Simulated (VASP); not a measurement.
# HgSe (zinc blende): computed properties

Level of theory: PBE GGA, VASP's PBE PAW potentials (set 64) (plane waves; VASP).

- space group: F-43m (216)
- cell: a = 6.2693 Å, b = 6.2693 Å, c = 6.2693 Å, α = 90.00°, β = 90.00°, γ = 90.00°
- volume per atom: 30.80 Å³/atom
- band gap (over mesh and band path): none (metal, semimetal or under 0.01 eV)
- Hill bulk modulus: 42.6 GPa
- Hill shear modulus: 13.6 GPa
- Poisson's ratio: 0.355
- band gap with spin-orbit coupling: none (metallic)
- density: 7.54 g/cm³
- optical Γ-point spectrum: 111 (×3) cm⁻¹
- C11: 52.1 GPa
- C12: 37.8 GPa
- C44: 20.9 GPa

```yaml
crystal:
  lattice:
    - [0.00000, 3.13465, 3.13465]
    - [3.13465, 0.00000, 3.13465]
    - [3.13465, 3.13465, 0.00000]
  atoms:
    - { symbol: Hg, position: [0.00000, 0.00000, 0.00000] }
    - { symbol: Se, position: [0.25000, 0.25000, 0.25000] }
```

Measured: a 6.085 Å at 293 K (computed value off by +3.0 %), as given by Cardona et al., (2009), arXiv:0908.2634; bulk modulus 50.0 GPa (computed value off by -14.8 %), shear modulus 14.8 GPa (computed value off by -7.9 %), as given by Cormac Toher et al., Physical Review Materials (2017), arXiv:1611.05714. The calculation is for a static lattice, while the measured a, bulk modulus, shear modulus hold thermal and zero-point effects, which are part of the difference. Finite-difference elastic constants of metals and semimetals can be sensitive to the k-mesh. Unless said otherwise, spin-orbit coupling is left out, though it shifts the bands of the heavy elements here.

The compound is HgSe in the zinc blende structure. It was relaxed first, which changed the volume by +10 %. Symmetry was kept, so distortions that lower it aren't found.
